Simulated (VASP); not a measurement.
# CdTe: relaxation of the cell

CdTe, F-43m (no. 216), 2 atoms in the cell. PBEsol; PAW potentials Te, Cd (PBE set).

## Input

INCAR.step1:
```
SYSTEM = CdTe
ALGO = Normal
EDIFF = 1E-8
EDIFFG = -0.005
ENCUT = 500
GGA = PS
IBRION = 2
ISIF = 3
ISMEAR = 0
KPAR = 8
LASPH = .TRUE.
LCHARG = .FALSE.
LREAL = .FALSE.
LWAVE = .FALSE.
NELM = 120
NSW = 60
PREC = Accurate
SIGMA = 0.02
```

INCAR.step2, as INCAR.step1 but for:
```
- EDIFFG = -0.005
- IBRION = 2
+ EDIFFG = -0.001
+ IBRION = 1
```

KPOINTS:
```
k-points
0
Gamma
  8 8 8
```

POSCAR.step1:
```
CdTe
1.0
    0.0000000000      3.2050000000      3.2050000000
    3.2050000000      0.0000000000      3.2050000000
    3.2050000000      3.2050000000      0.0000000000
Te Cd
1 1
Direct
    0.7500000000      0.7500000000      0.7500000000
    0.0000000000      0.0000000000      0.0000000000
```

Commands (each step's output is kept before the next begins):
```
cat potpaw_PBE.64/Te/POTCAR potpaw_PBE.64/Cd/POTCAR > POTCAR
cp INCAR.step1 INCAR
cp POSCAR.step1 POSCAR
mpirun -np 8 vasp_std > vasp.out
cp CONTCAR POSCAR
cp INCAR.step2 INCAR
mpirun -np 8 vasp_std > vasp.out
```

## Result

- Volume (A^3): 68.589
- Pressure left (GPa): 0.00
- Ionic steps: 5
- SCF steps in all: 63

Ionic steps (each pass sets up its plane waves anew for its first cell):

| Pass | Step | Energy (eV) | Volume (A^3/atom) | Pressure (GPa) | SCF steps |
|---|---|---|---|---|---|
| 1 | 1 | -5.47432 | 32.9218 | 1.85 | 18 |
| 1 | 2 | -5.48771 | 34.7690 | -0.57 | 12 |
| 1 | 3 | -5.48946 | 34.2806 | 0.00 | 9 |
| 2 | 4 | -5.48958 | 34.2806 | 0.01 | 17 |
| 2 | 5 | -5.48959 | 34.2945 | -0.00 | 7 |

The volume after each pass is 34.2806, 34.2945 A^3/atom.

VASP 6.6.1 took 76 s on 8 cores (Intel Xeon Platinum 8259CL @ 2.50GHz (Skylake/Cascade Lake)), a shared host.
